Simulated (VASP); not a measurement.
# YSb (Fm-3m) in VASP: a series of runs

Runs on YSb. Level: PBEsol. Tasks: single point.

Everything below comes from runs of VASP 6.6.1. Logs are shortened: lines on timing, memory, paths and dates and some standing lists are left out, and cuts for length are marked.

### Step 1. The cell of the first run

The structure is cubic, space group Fm-3m (No. 225). Conventional cell: a = 6.190 Å, b = 6.190 Å, c = 6.190 Å, α = 90.00°, β = 90.00°, γ = 90.00°. Y (site symmetry m-3m) has 6 Sb at 3.10 Å within 4.1 Å. Within 4.1 Å of Sb (site symmetry m-3m) lie 6 Y at 3.10 Å.

### Step 2. Single point, PBEsol

Input file INCAR:

```
PREC = Accurate
ENCUT = 500
EDIFF = 1E-6
ISMEAR = 0
SIGMA = 0.1
LREAL = False
LASPH = True
NELM = 120
ALGO = Normal
ISIF = 2
LWAVE = False
LCHARG = False
GGA = PS
NBANDS = 15
GGA_COMPAT = False
```

Input file KPOINTS:

```
Automatic mesh
0
Gamma
  16 16 16
```

Input file POSCAR:

```
YSb
1.0
    0.0000000000      3.0950000000      3.0950000000
    3.0950000000      0.0000000000      3.0950000000
    3.0950000000      3.0950000000      0.0000000000
Y Sb
1 1
Direct
    0.5000000000      0.5000000000      0.5000000000
    0.0000000000      0.0000000000      0.0000000000
```

Potentials or basis: VASP PAW PBE potentials, release 64 (Y_sv, Sb).

Launch:

```sh
$ cat potpaw_PBE.64/Y_sv/POTCAR potpaw_PBE.64/Sb/POTCAR > POTCAR
$ mpirun -np 1 vasp_std > vasp.out
```

OUTCAR:

```text
PREC = Accurate
   ENCUT = 500
   EDIFF = 1E-6
   ISMEAR = 0
   LREAL = False
   LASPH = True
   NELM = 120
   ISIF = 2
   GGA = PS

 ion  position               nearest neighbor table
   1  0.500  0.500  0.500-   2 3.10   2 3.10   2 3.10   2 3.10   2 3.10   2 3.10
   2  0.000  0.000  0.000-   1 3.10   1 3.10   1 3.10   1 3.10   1 3.10   1 3.10

  LATTYP: Found a face centered cubic cell.
 ALAT       =     6.1900000000

  Lattice vectors:

 A1 = (   0.0000000000,   3.0950000000,   3.0950000000)
 A2 = (   3.0950000000,   0.0000000000,   3.0950000000)
 A3 = (   3.0950000000,   3.0950000000,   0.0000000000)

Analysis of symmetry for initial positions (statically):
=====================================================================
 Subroutine PRICEL returns:
 Original cell was already a primitive cell.

 Routine SETGRP: Setting up the symmetry group for a
 face centered cubic supercell.

 Subroutine GETGRP returns: Found 48 space group operations
 (whereof 48 operations were pure point group operations)
 out of a pool of 48 trial point group operations.

The static configuration has the point symmetry O_h .

Analysis of symmetry for dynamics (positions and initial velocities):
=====================================================================
 Subroutine PRICEL returns:
 Original cell was already a primitive cell.

 Routine SETGRP: Setting up the symmetry group for a
 face centered cubic supercell.

 Subroutine GETGRP returns: Found 48 space group operations
 (whereof 48 operations were pure point group operations)
 out of a pool of 48 trial point group operations.

The dynamic configuration has the point symmetry O_h .

 Subroutine INISYM returns: Found 48 space group operations
 (whereof 48 operations are pure point group operations),
 and found     1 'primitive' translations

----------------------------------------------------------------------------------------

                                     Primitive cell

  volume of cell :      59.2942

  direct lattice vectors                    reciprocal lattice vectors
     0.000000000  3.095000000  3.095000000    -0.161550889  0.161550889  0.161550889
     3.095000000  0.000000000  3.095000000     0.161550889 -0.161550889  0.161550889
     3.095000000  3.095000000  0.000000000     0.161550889  0.161550889 -0.161550889

  length of vectors
     4.376990976  4.376990976  4.376990976     0.279814347  0.279814347  0.279814347

  position of ions in fractional coordinates (direct lattice)
     0.500000000  0.500000000  0.500000000
     0.000000000  0.000000000  0.000000000

  ion indices of the primitive-cell ions
   primitive index   ion index
                 1           1
                 2           2

----------------------------------------------------------------------------------------

 KPOINTS: Automatic mesh

Automatic generation of k-mesh.
 Grid dimensions read from file:
 generate k-points for:   16   16   16

 Generating k-lattice:

  Cartesian coordinates                     Fractional coordinates (reciprocal lattice)
    -0.010096931  0.010096931  0.010096931     0.062500000  0.000000000  0.000000000
     0.010096931 -0.010096931  0.010096931     0.000000000  0.062500000  0.000000000
     0.010096931  0.010096931 -0.010096931     0.000000000  0.000000000  0.062500000

  Length of vectors
     0.017488397  0.017488397  0.017488397

  Shift w.r.t. Gamma in fractional coordinates (k-lattice)
     0.000000000  0.000000000  0.000000000

 Subroutine IBZKPT returns following result:
 ===========================================

 Found    145 irreducible k-points:

 Following reciprocal coordinates:
            Coordinates               Weight
  0.000000  0.000000  0.000000      1.000000
  0.062500  0.000000  0.000000      8.000000
  0.125000  0.000000  0.000000      8.000000
  0.187500  0.000000  0.000000      8.000000
  0.250000  0.000000  0.000000      8.000000
  0.312500  0.000000  0.000000      8.000000
[... 16 lines left out ...]
 -0.125000  0.062500  0.000000     24.000000
 -0.062500  0.062500  0.000000     12.000000
 [... further k-points ...]
   k-points           NKPTS =    145   k-points in BZ     NKDIM =    145   number of bands    NBANDS=     15
   number of dos      NEDOS =    301   number of ions     NIONS =      2
   total plane-waves  NPLWV =  32768
   dimension x,y,z NGX =    32 NGY =   32 NGZ =   32
   dimension x,y,z NGXF=    64 NGYF=   64 NGZF=   64
   ions per type =               1   1
   NGX,Y,Z   is equivalent  to a cutoff of  12.15, 12.15, 12.15 a.u.
   NGXF,Y,Z  is equivalent  to a cutoff of  24.31, 24.31, 24.31 a.u.
 SYSTEM =  unknown system
   PREC   = accura    normal or accurate (medium, high low for compatibility)
   ISTART =      0    job   : 0-new  1-cont  2-samecut
   ICHARG =      2    charge: 1-file 2-atom 10-const
   ISPIN  =      1    spin polarized calculation?
   LNONCOLLINEAR =      F non collinear calculations
   LSORBIT =      F    spin-orbit coupling
   LASPH  =      T    aspherical Exc in radial PAW
   ENCUT  =  500.0 eV  36.75 Ry    6.06 a.u.   7.98  7.98  7.98*2*pi/ulx,y,z
   NELM   =    120;   NELMIN=  2; NELMDL= -5     # of ELM steps
   EDIFF  = 0.1E-05   stopping-criterion for ELM
   LREAL  =      F    real-space projection
   EDIFFG = 0.1E-04   stopping-criterion for IOM
   NSW    =      0    number of steps for IOM
   IBRION =     -1    ionic relax: 0-MD 1-quasi-New 2-CG
   NFREE  =      0    steps in history (QN), initial steepest desc. (CG)
   ISIF   =      2    stress and relaxation
   ISYM   =      2    0-nonsym 1-usesym 2-fastsym
   POTIM  = 0.5000    time-step for ionic-motion
   TEBEG  =    0.0;   TEEND  =   0.0 temperature during run
   PSTRESS=    0.0 pullay stress
   NELECT =      16.0000    total number of electrons
   NUPDOWN=      -1.0000    fix difference up-down
   EMIN   =  10.00;   EMAX   =-10.00  energy-range for DOS
   EFERMI =   0.00;   METHOD = LEGACY
   ISMEAR =     0;   SIGMA  =   0.10  broadening in eV -4-tet -1-fermi 0-gaus
   EFERMI_NEDOS =   21; number of points for ismear=-14 and -15
   IALGO  =     38    algorithm
   IMIX   =      4    mixing-type and parameters
     AMIX     =   0.40;   BMIX     =  1.00
     AMIX_MAG =   1.60;   BMIX_MAG =  1.00
  volume/ion in A,a.u.               =      29.65       200.07
  Fermi-wavevector in a.u.,A,eV,Ry     =   1.057899  1.999139 15.226962  1.119150
  Thomas-Fermi vector in A             =   2.193189
   LORBIT       =      0    0 simple, 1 ext, 2 COOP (PROOUT), +10 PAW based schemes
   GGA     = PS    functional components
   LHFCALC =     F    Hartree Fock is set to
   AEXX    =    0.0000 exact exchange contribution
   IVDW    =     0    specifies the selected vdW correction
   LEPSILON=     F    determine dielectric tensor
   LRPA    =     F    only Hartree local field effects (RPA)
 non-spin polarized calculation
 Gauss-broadening in eV      SIGMA  =   0.10
  energy-cutoff  :      500.00
  volume of cell :       59.29
 maximum number of plane-waves:      1540
   NGX = 15   NGY = 15   NGZ = 15

 number of electron      15.9999999 magnetization

 Free energy of the ion-electron system (eV)
  ---------------------------------------------------
  ext. energy  EPLUGINS =         0.00000000
  ---------------------------------------------------
  free energy    TOTEN  =       -13.76563793 eV

  energy without entropy =      -13.76391503  energy(sigma->0) =      -13.76477648

 E-fermi :   5.0089     XC(G=0):  -9.7914

 val. band max:        4.9906862495   @ k =  -0.0625   0.0625   0.0000
 cond. band min:       5.0247540845   @ k =   0.1250   0.0625   0.0000
 fundamental gap:      0.0340678350
 Fermi energy:         5.0088822458

 k-point     1 :       0.0000    0.0000    0.0000
  band No.  band energies     occupation
      1     -37.8018      2.00000
      2     -17.7829      2.00000
      3     -17.7829      2.00000
      4     -17.7829      2.00000
      5      -4.8633      2.00000
      6       5.7406      0.00000
      7       5.7406      0.00000
      8       5.7406      0.00000
      9       6.0637      0.00000
     10       6.0637      0.00000
     11       6.0637      0.00000
     12       6.6842      0.00000
     13       6.6842      0.00000
     14       8.8475      0.00000
     15      11.4788      0.00000

 k-point     2 :       0.0625    0.0000    0.0000
  band No.  band energies     occupation
      1     -37.8016      2.00000
      2     -17.7869      2.00000
      3     -17.7831      2.00000
      4     -17.7831      2.00000
      5      -4.8219      2.00000
      6       5.1763      0.01789
      7       5.3732      0.00000
      8       5.3732      0.00000
      9       6.1720      0.00000
     10       6.1720      0.00000
     11       6.3537      0.00000
     12       7.0509      0.00000
     13       7.0509      0.00000
     14       9.1409      0.00000
     15      11.6050      0.00000

 k-point     3 :       0.1250    0.0000    0.0000
  band No.  band energies     occupation
      1     -37.8010      2.00000
      2     -17.7981      2.00000
      3     -17.7836      2.00000
      4     -17.7836      2.00000
      5      -4.7004      2.00000
      6       4.3422      2.00000
      7       4.8483      1.97681
      8       4.8483      1.97681
      9       6.3199      0.00000
     10       6.3199      0.00000
     11       6.5404      0.00000
     12       7.7459      0.00000
     13       7.7459      0.00000
     14       9.8359      0.00000
     15      11.9343      0.00000
[... 343 lines left out ...]
 k-point    23 :      -0.1250    0.0625    0.0000
  band No.  band energies     occupation
      1     -37.8006      2.00000
      2     -17.8044      2.00000
      3     -17.7875      2.00000
      4     -17.7823      2.00000
      5      -4.6101      2.00000
      6       3.9094      2.00000
      7       4.5269      2.00000
      8       4.6609      2.00000
      9       6.2727      0.00000
     10       6.6018      0.00000
     11       6.7782      0.00000
     12       7.5529      0.00000
     13       8.4321      0.00000
     14      10.3151      0.00000
     15      12.1497      0.00000

 k-point    24 :      -0.0625    0.0625    0.0000
  band No.  band energies     occupation
      1     -37.8013      2.00000
      2     -17.7922      2.00000
      3     -17.7854      2.00000
      4     -17.7824      2.00000
      5      -4.7543      2.00000
      6       4.6534      2.00000
      7       4.9907      1.20308
      8       5.0919      0.24049
      9       6.1402      0.00000
     10       6.4375      0.00000
     11       6.6252      0.00000
     12       7.0425      0.00000
     13       7.6787      0.00000
     14       9.5886      0.00000
     15      11.8014      0.00000

 [... further k-points ...]

------------------------ aborting loop because EDIFF is reached ----------------------------------------

  FORCE on cell =-STRESS in cart. coord.  units (eV):
  Direction    XX          YY          ZZ          XY          YZ          ZX
  --------------------------------------------------------------------------------------
  -------------------------------------------------------------------------------------
  Total       -0.7788610     -0.7788610     -0.7788610     -0.0000000      0.0000000     -0.0000000
  in kB      -21.0454680    -21.0454680    -21.0454680     -0.0000000      0.0000000     -0.0000000
  external PRESSURE =     -21.0454680 kB  Pullay stress =       0.0000000 kB

 VOLUME and BASIS-vectors are now :
 -----------------------------------------------------------------------------
  energy-cutoff  :      500.00
  volume of cell :       59.29
      direct lattice vectors                 reciprocal lattice vectors
     0.000000000  3.095000000  3.095000000    -0.161550889  0.161550889  0.161550889
     3.095000000  0.000000000  3.095000000     0.161550889 -0.161550889  0.161550889
     3.095000000  3.095000000  0.000000000     0.161550889  0.161550889 -0.161550889

 POSITION                                       TOTAL-FORCE (eV/Angst)
 -----------------------------------------------------------------------------------
      3.09500      3.09500      3.09500        -0.000000     -0.000000      0.000000
      0.00000      0.00000      0.00000         0.000000      0.000000     -0.000000
 -----------------------------------------------------------------------------------
    total drift:                               -0.000000     -0.000000      0.000000

  FREE ENERGIE OF THE ION-ELECTRON SYSTEM (eV)
  ---------------------------------------------------
  free  energy   TOTEN  =       -13.7656379304 eV

  energy  without entropy=      -13.7639150319  energy(sigma->0) =      -13.76477648
```

Run time: 47 s. Hardware: 1 thread of Intel Xeon (Emerald Rapids), shared host; peak memory 0.3 GiB.

What came out:

* Free energy: -13.7656 eV
* Pressure: -2.1 GPa
* Band gap on the k mesh: zero (bands 8 and 9 overlap by 1.22 eV)

Caveat: the PAW data sets were made with another functional, which shifts forces and pressure a little; spin-orbit coupling is left out, which moves the levels of the heavy elements.

### Step 3. Single point, PBEsol

Input file INCAR:

```
SYSTEM = YSb
PREC     = Accurate       ! precision mode
ENCUT    = 500            ! plane-wave cutoff, eV
EDIFF    = 1E-6           ! SCF threshold, eV
ISMEAR   = 0              ! smearing method
SIGMA    = 0.1            ! smearing width, eV
LREAL    = .FALSE.        ! projectors in reciprocal space
LASPH    = .TRUE.         ! aspherical terms in the spheres
NELM     = 120            ! most SCF steps
ALGO     = Normal         ! electronic algorithm
ISIF     = 2              ! what is computed and relaxed
LWAVE    = .FALSE.        ! write WAVECAR
LCHARG   = .TRUE.         ! write CHGCAR
GGA      = PS             ! functional
LELF     = .TRUE.         ! ELF
LVHAR    = .TRUE.       
NBANDS   = 15             ! bands
GGA_COMPAT= .FALSE.
```

Input file KPOINTS:

```
Automatic mesh
0
G
  8 8 8
  0 0 0
```

POSCAR is that of step 2.

Potentials or basis: VASP PAW PBE potentials, release 64 (Y_sv, Sb).

Launch:

```sh
$ cat potpaw_PBE.64/Y_sv/POTCAR potpaw_PBE.64/Sb/POTCAR > POTCAR
$ mpirun -np 1 vasp_std > vasp.out
```

Run time: 24 s. Hardware: 1 thread of Intel Xeon 8481C, shared host; peak memory 0.2 GiB.

The run converged. Its results:

| Property | Result |
| --- | --- |
| Free energy | -13.7653 eV |
| Pressure | -2.1 GPa |
| Band gap on the k mesh | zero (bands 8 and 9 overlap by 1.22 eV) |

Levels at points of the mesh, in eV from the Fermi level:
| k point | band 4 | band 5 | band 6 | band 7 | band 8 | band 9 | band 10 | band 11 | band 12 | band 13 |
| --- | --- | --- | --- | --- | --- | --- | --- | --- | --- | --- |
| (0.00, 0.00, 0.00) | -22.76 | -9.84 | 0.77 | 0.77 | 0.77 | 1.09 | 1.09 | 1.09 | 1.71 | 1.71 |
| (0.50, 0.00, 0.00) | -22.77 | -8.37 | -4.19 | -1.76 | -1.76 | 2.89 | 2.89 | 3.13 | 3.34 | 6.06 |
| (0.50, 0.50, 0.00) | -22.79 | -8.67 | -2.88 | -0.71 | -0.71 | -0.46 | 2.54 | 2.85 | 3.55 | 3.55 |

Caveat: the PAW data sets were made with another functional, which shifts forces and pressure a little; spin-orbit coupling is left out, which moves the levels of the heavy elements.

The gap in the log of VASP goes by the Fermi energy; the results here count the filled bands.